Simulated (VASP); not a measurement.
## TlCl: band edges, masses and strain

Aim: the gap of TlCl, the masses at its band edges and their response to strain. The start is a computed cell from the Materials Project.

Main program and level: VASP 6.6.1; LDA; plane waves and PAW (Tl_d, Cl), in the first sound run; inputs show where later runs differ.

Most raw output is cut from this account.

### 1. Set-up

Symmetry: Fm-3m, No. 225, cubic system. Conventional cell: a = 6.439 Å, b = 6.439 Å, c = 6.439 Å, α = 90.00°, β = 90.00°, γ = 90.00°. Nearest to Tl lie 6 Cl at 3.22 Å. Nearest to Cl lie 6 Tl at 3.22 Å. Farther neighbours and most contacts between anions are not listed.

As a file:

```cif
data_structure
_symmetry_space_group_name_H-M 'P 1'
_symmetry_Int_Tables_number 1
_cell_length_a 4.5531
_cell_length_b 4.5531
_cell_length_c 4.5531
_cell_angle_alpha 60.000
_cell_angle_beta 60.000
_cell_angle_gamma 60.000
_cell_volume 66.74
loop_
_atom_site_label
_atom_site_type_symbol
_atom_site_fract_x
_atom_site_fract_y
_atom_site_fract_z
_atom_site_occupancy
Tl1 Tl 0.00000 0.00000 0.00000 1
Cl2 Cl 0.50000 0.50000 0.50000 1
```

### 2. Relaxation of the atoms

The cell is kept as given; the atoms are relaxed first, so that no residual force shifts the band edges.

Contents of INCAR:

```
SYSTEM = TlCl
PREC = Accurate
ENCUT = 400
EDIFF = 1E-06
NELM = 100
ISMEAR = 0
SIGMA = 0.02
LREAL = .FALSE.
ALGO = Normal
GGA = CA
NBANDS = 16
LORBIT = 11
LWAVE = .FALSE.
LCHARG = .FALSE.
KPAR = 4
IBRION = 2
NSW = 40
ISIF = 2
EDIFFG = -0.005
```

Contents of POSCAR:

```
TlCl
1.0
    0.0000000000      3.2195510000      3.2195510000
    3.2195510000      0.0000000000      3.2195510000
    3.2195510000      3.2195510000      0.0000000000
Tl Cl
1 1
Direct
    0.0000000000      0.0000000000      0.0000000000
    0.5000000000      0.5000000000      0.5000000000
```

Contents of KPOINTS:

```
Automatic mesh
0
Gamma
8 8 8
0 0 0
```

PAW data sets: Tl_d and Cl (LDA family, release 64).

Launch:

```sh
> mpirun -np 4 vasp_std
```

It took 5.8 s on 4 MPI ranks of Intel Xeon 6975P-C (Granite Rapids), shared host; peak memory 0.59 GiB.

The gap is read on the k-mesh alone, so it is an upper bound where the band edges lie off the mesh. The run keeps the 48 symmetry operations of its start, so it cannot find a distortion of lower symmetry.

The forces vanish from the start, and no atom moves.

This step gave:

* electronic steps: 12
* electrons: 20
* bands: 16
* irreducible k points: 29
* symmetry operations: 48
* free energy (TOTEN): -6.894 eV
* Fermi energy: 1.444 eV
* pressure: -2.573 GPa
* metallic: no
* valence top at k: 0.5, 0, 0
* conduction bottom at k: 0.5, 0, 0
* least direct gap at k: 0.5, 0, 0
* gap on the k-mesh: 2.143 eV
* least direct gap on the k-mesh: 2.143 eV

### 3. Bands on a dense mesh

A dense even mesh and a path are solved together, since either alone can miss a band edge.

Edit INCAR of step 2 so:

```diff
@@ -10,3 +10,3 @@
 GGA = CA
-NBANDS = 16
+NBANDS = 22
 LORBIT = 11
@@ -15,5 +15,2 @@
 KPAR = 4
-IBRION = 2
-NSW = 40
 ISIF = 2
-EDIFFG = -0.005
```

POSCAR is that of step 2.

Contents of KPOINTS:

```
Automatic mesh
0
Gamma
10 10 10
0 0 0
```

Contents of KPOINTS_OPT:

```
Line mode
24
Line-mode
Reciprocal
  0.00000000   0.00000000   0.00000000 GAMMA
  0.50000000   0.00000000   0.50000000 X

  0.50000000   0.00000000   0.50000000 X
  0.50000000   0.25000000   0.75000000 W

  0.50000000   0.25000000   0.75000000 W
  0.37500000   0.37500000   0.75000000 K

  0.37500000   0.37500000   0.75000000 K
  0.00000000   0.00000000   0.00000000 GAMMA

  0.00000000   0.00000000   0.00000000 GAMMA
  0.50000000   0.50000000   0.50000000 L

  0.50000000   0.50000000   0.50000000 L
  0.62500000   0.25000000   0.62500000 U

  0.62500000   0.25000000   0.62500000 U
  0.50000000   0.25000000   0.75000000 W

  0.50000000   0.25000000   0.75000000 W
  0.50000000   0.50000000   0.50000000 L

  0.50000000   0.50000000   0.50000000 L
  0.37500000   0.37500000   0.75000000 K

  0.62500000   0.25000000   0.62500000 U
  0.50000000   0.00000000   0.50000000 X
```

Launch:

```sh
> mpirun -np 4 vasp_std
```

Elapsed: 36 s, on 4 MPI ranks; peak memory 0.79 GiB.

This step gave:

```yaml
bands: 22
irreducible_k_points: 47
fermi_energy: 1.483 eV
pressure: -2.571 GPa
least_gap_on_mesh_and_path: 2.143 eV
least_direct_gap_on_mesh_and_path: 2.143 eV
```

Electronic bands along the path, in eV, zero at the valence-band top; v1 is the highest filled band, c1 the lowest empty one:

```tsv
point	v4	v3	v2	v1	c1	c2	c3	c4
Γ	-4.14	-1.83	-1.83	-1.83	6.74	6.74	6.74	8.72
0.52 of the way	-4.50	-2.08	-2.08	-1.13	3.78	6.01	6.01	6.90
X	-3.63	-3.12	-2.31	-2.31	4.80	6.05	6.05	6.21
0.48 of the way	-3.99	-3.01	-2.42	-1.63	4.79	5.15	5.24	7.54
W	-4.24	-2.72	-2.72	-0.93	4.19	4.84	4.84	9.58
0.52 of the way	-4.28	-2.85	-2.37	-1.12	4.17	4.78	5.13	8.48
K	-4.32	-2.89	-2.07	-1.37	4.16	4.77	5.40	7.96
0.48 of the way	-4.76	-2.17	-1.64	-0.61	3.34	4.98	5.24	9.45
Γ	-4.14	-1.83	-1.83	-1.83	6.74	6.74	6.74	8.72
0.48 of the way	-4.68	-1.76	-1.76	-1.02	4.06	5.48	5.48	8.36
L	-5.11	-1.66	-1.66	0.00	2.14	4.58	4.58	9.07
0.48 of the way	-4.89	-2.16	-1.80	-0.53	2.84	4.73	4.84	9.26
U	-4.32	-2.89	-2.07	-1.37	4.16	4.77	5.40	7.96
0.52 of the way	-4.28	-2.84	-2.41	-1.09	4.18	4.79	5.09	8.56
W	-4.24	-2.72	-2.72	-0.93	4.19	4.84	4.84	9.58
0.52 of the way	-4.81	-2.22	-1.94	-0.60	3.01	4.77	4.88	9.53
L	-5.11	-1.66	-1.66	0.00	2.14	4.58	4.58	9.07
0.48 of the way	-4.89	-2.16	-1.80	-0.53	2.84	4.73	4.84	9.26
K	-4.32	-2.89	-2.07	-1.37	4.16	4.77	5.40	7.96
jump to U	-4.32	-2.89	-2.07	-1.37	4.16	4.77	5.40	7.96
0.48 of the way	-3.91	-3.05	-2.24	-1.96	4.79	5.13	5.83	7.02
X	-3.63	-3.12	-2.31	-2.31	4.80	6.05	6.05	6.21
```

Of the projections kept (Tl, Cl), the largest for each band there; the rest of the weight can lie on other orbitals:

```tsv
point	v4	v3	v2	v1	c1	c2	c3	c4
Γ	Tl 0.88	Cl 0.98	Cl 0.98	Cl 0.98	Tl 0.91	Tl 0.91	Tl 0.91	Tl 1.00
X	Tl 0.99	Cl 0.89	Cl 0.94	Cl 0.94	Cl 0.60	Tl 0.69	Tl 0.69	Tl 1.00
W	Tl 0.82	Cl 0.91	Cl 0.91	Cl 0.74	Tl 0.92	Cl 0.52	Cl 0.52	Tl 0.92
K	Tl 0.79	Cl 0.90	Cl 0.95	Cl 0.66	Tl 0.64	Cl 0.56	Tl 0.78	Tl 0.92
Γ	Tl 0.88	Cl 0.98	Cl 0.98	Cl 0.98	Tl 0.91	Tl 0.91	Tl 0.91	Tl 1.00
L	Tl 0.73	Cl 0.96	Cl 0.96	Cl 0.63	Tl 0.81	Tl 1.00	Tl 1.00	Tl 0.54
```

At this level the gap is 2.14 eV. At -2.6 GPa the cell is away from the equilibrium volume of this level: left free, it would shrink.

### 4. Effective masses

Masses follow from the curvature at each edge; two step lengths test the parabola and the numerical noise.

Contents of INCAR:

```
SYSTEM = TlCl
PREC = Accurate
ENCUT = 400
EDIFF = 1E-08
NELM = 100
ISMEAR = 0
SIGMA = 0.02
LREAL = .FALSE.
ALGO = Normal
GGA = CA
NBANDS = 16
LORBIT = 11
LWAVE = .FALSE.
LCHARG = .FALSE.
KPAR = 4
```

POSCAR is that of step 3.

Contents of KPOINTS:

```
Automatic mesh
0
Gamma
8 8 8
0 0 0
```

Contents of KPOINTS_OPT:

```
points round the band edges
26
Reciprocal
  0.5000000000   0.0000000000   0.0000000000 1
  0.5000000000   0.0000000000   0.0000000000 1
  0.5000000000  -0.0040992596  -0.0040992596 1
  0.5000000000   0.0040992596   0.0040992596 1
  0.4959007404   0.0000000000  -0.0040992596 1
  0.5040992596   0.0000000000   0.0040992596 1
  0.4959007404  -0.0040992596   0.0000000000 1
  0.5040992596   0.0040992596   0.0000000000 1
  0.5000000000  -0.0153722237  -0.0153722237 1
  0.5000000000   0.0153722237   0.0153722237 1
  0.4846277763   0.0000000000  -0.0153722237 1
  0.5153722237   0.0000000000   0.0153722237 1
  0.4846277763  -0.0153722237   0.0000000000 1
  0.5153722237   0.0153722237   0.0000000000 1
  0.5000000000  -0.0040992596  -0.0040992596 1
  0.5000000000   0.0040992596   0.0040992596 1
  0.4959007404   0.0000000000  -0.0040992596 1
  0.5040992596   0.0000000000   0.0040992596 1
  0.4959007404  -0.0040992596   0.0000000000 1
  0.5040992596   0.0040992596   0.0000000000 1
  0.5000000000  -0.0153722237  -0.0153722237 1
  0.5000000000   0.0153722237   0.0153722237 1
  0.4846277763   0.0000000000  -0.0153722237 1
  0.5153722237   0.0000000000   0.0153722237 1
  0.4846277763  -0.0153722237   0.0000000000 1
  0.5153722237   0.0153722237   0.0000000000 1
```

Launch:

```sh
> mpirun -np 4 vasp_std
```

It took 10 s on 4 MPI ranks; peak memory 0.65 GiB; 38 s of CPU time.

Numbers from this step:

```yaml
electronic_steps: 15
bands: 16
irreducible_k_points: 29
fermi_energy: 1.443 eV
pressure: -2.566 GPa
```

Central differences; holes have negative curvature. Effective masses along the Cartesian axes:

```tsv
edge	band from the gap	direction	step (Å⁻¹)	mass (electron masses)
VBM	-1	x	0.008	-0.441
VBM	-1	y	0.008	-0.441
VBM	-1	z	0.008	-0.441
VBM	-1	x	0.03	-0.4451
VBM	-1	y	0.03	-0.4451
VBM	-1	z	0.03	-0.4451
CBM	1	x	0.008	0.3311
CBM	1	y	0.008	0.3311
CBM	1	z	0.008	0.3311
CBM	1	x	0.03	0.3335
CBM	1	y	0.03	0.3335
CBM	1	z	0.03	0.3335
```

The run ends at a pressure of -2.57 GPa.

### 5. Bands with spin-orbit coupling

This step: LDA, spin-orbit coupling; plane waves and PAW (Tl_d, Cl) (VASP 6.6.1).

Spin-orbit coupling can split and shift the band edges, more so for heavy elements, so the bands are solved again with spinors.

Contents of INCAR:

```
SYSTEM = TlCl
PREC = Accurate
ENCUT = 400
EDIFF = 1E-06
NELM = 100
ISMEAR = 0
SIGMA = 0.02
LREAL = .FALSE.
ALGO = Normal
GGA = CA
LNONCOLLINEAR = .TRUE.
MAGMOM = 0 0 0 0 0 0
NBANDS = 32
GGA_COMPAT = .FALSE.
LASPH = .TRUE.
LSORBIT = .TRUE.
LORBIT = 11
LWAVE = .FALSE.
LCHARG = .FALSE.
KPAR = 4
ISIF = 2
```

POSCAR is that of step 4.

KPOINTS is that of step 4.

Contents of KPOINTS_OPT:

```
Line mode
16
Line-mode
Reciprocal
  0.00000000   0.00000000   0.00000000 GAMMA
  0.50000000   0.00000000   0.50000000 X

  0.50000000   0.00000000   0.50000000 X
  0.50000000   0.25000000   0.75000000 W

  0.50000000   0.25000000   0.75000000 W
  0.37500000   0.37500000   0.75000000 K

  0.37500000   0.37500000   0.75000000 K
  0.00000000   0.00000000   0.00000000 GAMMA

  0.00000000   0.00000000   0.00000000 GAMMA
  0.50000000   0.50000000   0.50000000 L

  0.50000000   0.50000000   0.50000000 L
  0.62500000   0.25000000   0.62500000 U

  0.62500000   0.25000000   0.62500000 U
  0.50000000   0.25000000   0.75000000 W

  0.50000000   0.25000000   0.75000000 W
  0.50000000   0.50000000   0.50000000 L

  0.50000000   0.50000000   0.50000000 L
  0.37500000   0.37500000   0.75000000 K

  0.62500000   0.25000000   0.62500000 U
  0.50000000   0.00000000   0.50000000 X
```

Launch:

```sh
> mpirun -np 4 vasp_ncl
```

Wall time 95 s (4 MPI ranks); peak memory 1.2 GiB; 6.2 min of CPU time.

LASPH is switched on together with spin-orbit coupling, so the change from the scalar run holds both. VASP adds spin-orbit coupling inside the spheres on scalar-relativistic partial waves, which describe the 6p1/2 states imperfectly, so such gaps can be off by a tenth of an eV or more.

This step gave:

```yaml
electronic_steps: 13
bands: 32
free_energy_toten: -7.081 eV
fermi_energy: 1.437 eV
pressure: -2.701 GPa
least_gap_on_mesh_and_path: 1.988 eV
least_direct_gap_on_mesh_and_path: 1.988 eV
```

The spin moment in the PAW sphere vanishes on all atoms.

On-site spin-orbit energy by atom:

```tsv
atom	on-site spin-orbit energy (eV)
Tl1	-0.375
Cl2	-0.005
```

Electronic bands along the path, in eV, zero at the valence-band top; v1 is the highest filled band, c1 the lowest empty one:

```tsv
point	v4	v3	v2	v1	c1	c2	c3	c4
Γ	-1.79	-1.79	-1.79	-1.79	5.37	5.37	7.35	7.35
0.53 of the way	-2.03	-2.03	-1.16	-1.16	3.56	3.56	5.60	5.60
X	-2.40	-2.40	-2.25	-2.25	4.52	4.52	5.72	5.72
0.47 of the way	-2.43	-2.43	-1.66	-1.66	4.31	4.31	5.20	5.20
W	-2.71	-2.71	-0.93	-0.93	3.79	3.79	4.89	4.89
0.53 of the way	-2.38	-2.38	-1.13	-1.13	3.82	3.82	4.82	4.82
K	-2.08	-2.08	-1.37	-1.37	3.84	3.84	4.79	4.79
0.47 of the way	-1.65	-1.65	-0.59	-0.59	3.06	3.06	4.77	4.77
Γ	-1.79	-1.79	-1.79	-1.79	5.37	5.37	7.35	7.35
0.47 of the way	-1.72	-1.72	-1.05	-1.05	3.79	3.79	5.23	5.23
L	-1.64	-1.64	0.00	0.00	1.99	1.99	4.16	4.16
0.47 of the way	-1.80	-1.80	-0.51	-0.51	2.65	2.65	4.43	4.43
U	-2.08	-2.08	-1.37	-1.37	3.84	3.84	4.79	4.79
0.53 of the way	-2.43	-2.43	-1.09	-1.09	3.81	3.81	4.83	4.83
W	-2.71	-2.71	-0.93	-0.93	3.79	3.79	4.89	4.89
0.53 of the way	-1.94	-1.94	-0.59	-0.59	2.80	2.80	4.49	4.49
L	-1.64	-1.64	0.00	0.00	1.99	1.99	4.16	4.16
0.47 of the way	-1.80	-1.80	-0.51	-0.51	2.65	2.65	4.43	4.43
K	-2.08	-2.08	-1.37	-1.37	3.84	3.84	4.79	4.79
jump to U	-2.08	-2.08	-1.37	-1.37	3.84	3.84	4.79	4.79
0.47 of the way	-2.26	-2.26	-1.94	-1.94	4.38	4.38	5.20	5.20
X	-2.40	-2.40	-2.25	-2.25	4.52	4.52	5.72	5.72
```

Of the projections kept (Tl, Cl), the largest for each band there; the rest of the weight can lie on other orbitals:

```tsv
point	v4	v3	v2	v1	c1	c2	c3	c4
Γ	Cl 0.98	Cl 0.98	Cl 0.98	Cl 0.98	Tl 0.90	Tl 0.90	Tl 0.92	Tl 0.92
X	Cl 0.94	Cl 0.94	Cl 0.95	Cl 0.95	Cl 0.53	Cl 0.53	Tl 0.63	Tl 0.63
W	Cl 0.92	Cl 0.92	Cl 0.74	Cl 0.74	Tl 0.76	Tl 0.76	Tl 0.59	Tl 0.59
K	Cl 0.94	Cl 0.94	Cl 0.66	Cl 0.66	Tl 0.63	Tl 0.63	Cl 0.52	Cl 0.52
Γ	Cl 0.98	Cl 0.98	Cl 0.98	Cl 0.98	Tl 0.90	Tl 0.90	Tl 0.92	Tl 0.92
L	Cl 0.97	Cl 0.97	Cl 0.63	Cl 0.63	Tl 0.84	Tl 0.84	Tl 0.99	Tl 0.99
```

### 6. Effective masses with spin-orbit coupling

The masses are taken again with the coupling, at the edges of the step before.

Edit INCAR of step 5 so:

```diff
@@ -3,3 +3,3 @@
 ENCUT = 400
-EDIFF = 1E-06
+EDIFF = 1E-08
 NELM = 100
@@ -20,2 +20 @@
 KPAR = 4
-ISIF = 2
```

POSCAR is that of step 5.

KPOINTS is that of step 5.

Contents of KPOINTS_OPT:

```
points round the band edges
26
Reciprocal
  0.5000000000   0.0000000000   0.0000000000 1
  0.5000000000   0.0000000000   0.0000000000 1
  0.5000000000  -0.0040992596  -0.0040992596 1
  0.5000000000   0.0040992596   0.0040992596 1
  0.4959007404   0.0000000000  -0.0040992596 1
  0.5040992596   0.0000000000   0.0040992596 1
  0.4959007404  -0.0040992596   0.0000000000 1
  0.5040992596   0.0040992596   0.0000000000 1
  0.5000000000  -0.0153722237  -0.0153722237 1
  0.5000000000   0.0153722237   0.0153722237 1
  0.4846277763   0.0000000000  -0.0153722237 1
  0.5153722237   0.0000000000   0.0153722237 1
  0.4846277763  -0.0153722237   0.0000000000 1
  0.5153722237   0.0153722237   0.0000000000 1
  0.5000000000  -0.0040992596  -0.0040992596 1
  0.5000000000   0.0040992596   0.0040992596 1
  0.4959007404   0.0000000000  -0.0040992596 1
  0.5040992596   0.0000000000   0.0040992596 1
  0.4959007404  -0.0040992596   0.0000000000 1
  0.5040992596   0.0040992596   0.0000000000 1
  0.5000000000  -0.0153722237  -0.0153722237 1
  0.5000000000   0.0153722237   0.0153722237 1
  0.4846277763   0.0000000000  -0.0153722237 1
  0.5153722237   0.0000000000   0.0153722237 1
  0.4846277763  -0.0153722237   0.0000000000 1
  0.5153722237   0.0153722237   0.0000000000 1
```

Launch:

```sh
> mpirun -np 4 vasp_ncl
```

It took 48 s on 4 MPI ranks; peak memory 1.2 GiB; 3.1 min of CPU time.

Numbers from this step:

- electronic steps: 16
- Fermi energy: 1.431 eV
- pressure: -2.699 GPa

The spin moment in the PAW sphere vanishes on all atoms.

On-site spin-orbit energy by atom:

```tsv
atom	on-site spin-orbit energy (eV)
Tl1	-0.375
Cl2	-0.005
```

Central differences; holes have negative curvature. Effective masses along the Cartesian axes:

```tsv
edge	band from the gap	direction	step (Å⁻¹)	mass (electron masses)
VBM	-1	x	0.008	-0.4321
VBM	-2	x	0.008	-0.4321
VBM	-1	y	0.008	-0.4321
VBM	-2	y	0.008	-0.4321
VBM	-1	z	0.008	-0.4321
VBM	-2	z	0.008	-0.4321
VBM	-1	x	0.03	-0.4364
VBM	-2	x	0.03	-0.4364
VBM	-1	y	0.03	-0.4364
VBM	-2	y	0.03	-0.4364
VBM	-1	z	0.03	-0.4364
VBM	-2	z	0.03	-0.4364
CBM	1	x	0.008	0.3343
CBM	2	x	0.008	0.3343
CBM	1	y	0.008	0.3343
CBM	2	y	0.008	0.3343
CBM	1	z	0.008	0.3343
CBM	2	z	0.008	0.3343
CBM	1	x	0.03	0.337
CBM	2	x	0.03	0.337
CBM	1	y	0.03	0.337
CBM	2	y	0.03	0.337
CBM	1	z	0.03	0.337
CBM	2	z	0.03	0.337
```

### 7. Dielectric tensor, Born charges and zone-centre modes

This step: LDA; plane waves and PAW (Tl_d, Cl) (VASP 6.6.1).

Perturbation theory gives the screening, the Born charges and the zone-centre modes; it wants a tight threshold.

Contents of INCAR:

```
SYSTEM = TlCl
PREC = Accurate
ENCUT = 400
EDIFF = 1E-08
NELM = 100
ISMEAR = 0
SIGMA = 0.02
LREAL = .FALSE.
ALGO = Normal
GGA = CA
NBANDS = 16
LORBIT = 11
LWAVE = .FALSE.
LCHARG = .FALSE.
KPAR = 4
IBRION = 8
LEPSILON = .TRUE.
```

POSCAR is that of step 6.

Contents of KPOINTS:

```
Automatic mesh
0
Gamma
10 10 10
0 0 0
```

Launch:

```sh
> mpirun -np 4 vasp_std
```

Elapsed: 2.3 min, on 4 MPI ranks; peak memory 1.3 GiB; 8.9 min of CPU time.

Energies printed during the response cycles are not total energies of the cell. The dielectric response converges more slowly with the mesh than energies do, so tensor and charges may still move on a finer one.

Numbers from this step:

* bands: 16
* irreducible k points: 47
* pressure of the cell: -2.566 GPa
* largest force of the cell: 0 eV/Å
* Fermi energy: 1.510 eV
* gap on the k-mesh: 2.144 eV
* least direct gap on the k-mesh: 2.144 eV

Electronic dielectric tensor with local fields:

```
4.50 0.00 0.00
0.00 4.50 0.00
0.00 0.00 4.50
```

Ionic part of the static dielectric tensor:

```
34.14  0.00  0.00
 0.00 34.14  0.00
 0.00  0.00 34.14
```

Born effective charge (e), principal values of the symmetric part by kind of site:

```tsv
atom	atoms with these values	low	middle	high	mean
Tl1	1	1.84	1.84	1.84	1.84
Cl2	1	-1.84	-1.84	-1.84	-1.84
```

In full for Cl2:

```
-1.84  0.00  0.00
 0.00 -1.84  0.00
 0.00  0.00 -1.84
```

Infrared lines, with heights relative to the strongest:

```tsv
position (cm⁻¹)	lines merged	squared mode dipole, relative
48	3	100
```

Transverse limit, no LO-TO splitting. The modes at Γ (shares of kinetic energy by element, %):

```tsv
mode	frequency (cm⁻¹)	symmetry	IR	Tl %	Cl %
1	-1.4	acoustic	9.7e-5	83	17
2	-1.4	acoustic	9.7e-5	83	17
3	-1.4	acoustic	9.7e-5	83	17
4	47.8	T1u	0.11	17	83
5	47.8	T1u	0.11	17	83
6	47.8	T1u	0.11	17	83
```

Displacements in mode 4 (47.8 cm⁻¹), the largest set to 1:
```
Tl1  0.00  0.00 -0.19
Cl2  0.00  0.00  1.00
```

### 8. Bands on the mesh of the strain series

The unstrained gap is taken on the mesh of the strained cells, so that mesh errors cancel.

Contents of INCAR:

```
SYSTEM = TlCl
PREC = Accurate
ENCUT = 400
EDIFF = 1E-06
NELM = 100
ISMEAR = 0
SIGMA = 0.02
LREAL = .FALSE.
ALGO = Normal
GGA = CA
NBANDS = 22
LORBIT = 11
LWAVE = .FALSE.
LCHARG = .FALSE.
KPAR = 4
ISIF = 2
```

POSCAR is that of step 7.

Contents of KPOINTS:

```
Automatic mesh
0
Gamma
8 8 8
0 0 0
```

Contents of KPOINTS_OPT:

```
Line mode
16
Line-mode
Reciprocal
  0.00000000   0.00000000   0.00000000 GAMMA
  0.50000000   0.00000000   0.50000000 X

  0.50000000   0.00000000   0.50000000 X
  0.50000000   0.25000000   0.75000000 W

  0.50000000   0.25000000   0.75000000 W
  0.37500000   0.37500000   0.75000000 K

  0.37500000   0.37500000   0.75000000 K
  0.00000000   0.00000000   0.00000000 GAMMA

  0.00000000   0.00000000   0.00000000 GAMMA
  0.50000000   0.50000000   0.50000000 L

  0.50000000   0.50000000   0.50000000 L
  0.62500000   0.25000000   0.62500000 U

  0.62500000   0.25000000   0.62500000 U
  0.50000000   0.25000000   0.75000000 W

  0.50000000   0.25000000   0.75000000 W
  0.50000000   0.50000000   0.50000000 L

  0.50000000   0.50000000   0.50000000 L
  0.37500000   0.37500000   0.75000000 K

  0.62500000   0.25000000   0.62500000 U
  0.50000000   0.00000000   0.50000000 X
```

Launch:

```sh
> mpirun -np 4 vasp_std
```

The job ended after 22 s (4 MPI ranks; peak memory 0.7 GiB; 80 s of CPU time).

This step gave:

| Item | Value |
| --- | --- |
| electronic steps | 12 |
| bands | 22 |
| irreducible k points | 29 |
| free energy (TOTEN) | -6.894 eV |
| Fermi energy | 1.490 eV |
| pressure | -2.572 GPa |
| least gap on mesh and path | 2.143 eV |
| least direct gap on mesh and path | 2.143 eV |

Electronic bands along the path, in eV, zero at the valence-band top; v1 is the highest filled band, c1 the lowest empty one:

```tsv
point	v4	v3	v2	v1	c1	c2	c3	c4
Γ	-4.14	-1.83	-1.83	-1.83	6.74	6.74	6.74	8.72
0.53 of the way	-4.50	-2.08	-2.08	-1.15	3.78	6.00	6.00	6.87
X	-3.63	-3.12	-2.31	-2.31	4.80	6.05	6.05	6.21
0.47 of the way	-3.98	-3.02	-2.42	-1.66	4.79	5.18	5.26	7.50
W	-4.24	-2.72	-2.72	-0.93	4.19	4.84	4.84	9.58
0.53 of the way	-4.29	-2.85	-2.36	-1.13	4.17	4.78	5.14	8.46
K	-4.32	-2.89	-2.07	-1.37	4.16	4.77	5.40	7.96
0.47 of the way	-4.76	-2.19	-1.64	-0.59	3.29	4.95	5.21	9.50
Γ	-4.14	-1.83	-1.83	-1.83	6.74	6.74	6.74	8.72
0.47 of the way	-4.66	-1.76	-1.76	-1.05	4.13	5.52	5.52	8.36
L	-5.11	-1.66	-1.66	0.00	2.14	4.58	4.58	9.07
0.47 of the way	-4.90	-2.14	-1.79	-0.51	2.81	4.73	4.83	9.27
U	-4.32	-2.89	-2.07	-1.37	4.16	4.77	5.40	7.96
0.53 of the way	-4.28	-2.84	-2.42	-1.08	4.18	4.79	5.08	8.59
W	-4.24	-2.72	-2.72	-0.93	4.19	4.84	4.84	9.58
0.53 of the way	-4.83	-2.20	-1.93	-0.58	2.98	4.76	4.87	9.52
L	-5.11	-1.66	-1.66	0.00	2.14	4.58	4.58	9.07
0.47 of the way	-4.90	-2.14	-1.79	-0.51	2.81	4.73	4.83	9.27
K	-4.32	-2.89	-2.07	-1.37	4.16	4.77	5.40	7.96
jump to U	-4.32	-2.89	-2.07	-1.37	4.16	4.77	5.40	7.96
0.47 of the way	-3.92	-3.05	-2.23	-1.95	4.79	5.11	5.82	7.04
X	-3.63	-3.12	-2.31	-2.31	4.80	6.05	6.05	6.21
```

Of the projections kept (Tl, Cl), the largest for each band there; the rest of the weight can lie on other orbitals:

(Unchanged from step 3.)

The path shows a direct gap of 2.14 eV (valence top at L, conduction bottom at L).

[end of part 1 of 3]

[Lines on the potential files, build, host, timing and source positions are cut from VASP's logs without a mark.]

[Logs are printed without paths, hosts, clocks, repeated set-up lines and the standing remarks that a program may print on its own settings, such as how far it seeks lower states.]

[Hosts, paths, dates, database ids (printed as entryN), source tags and the programs' standing remarks are cut or masked in the printed files.]

[In band tables of VASP the shares of atoms and orbitals are scaled to a sum of 1 inside the atoms' spheres.]
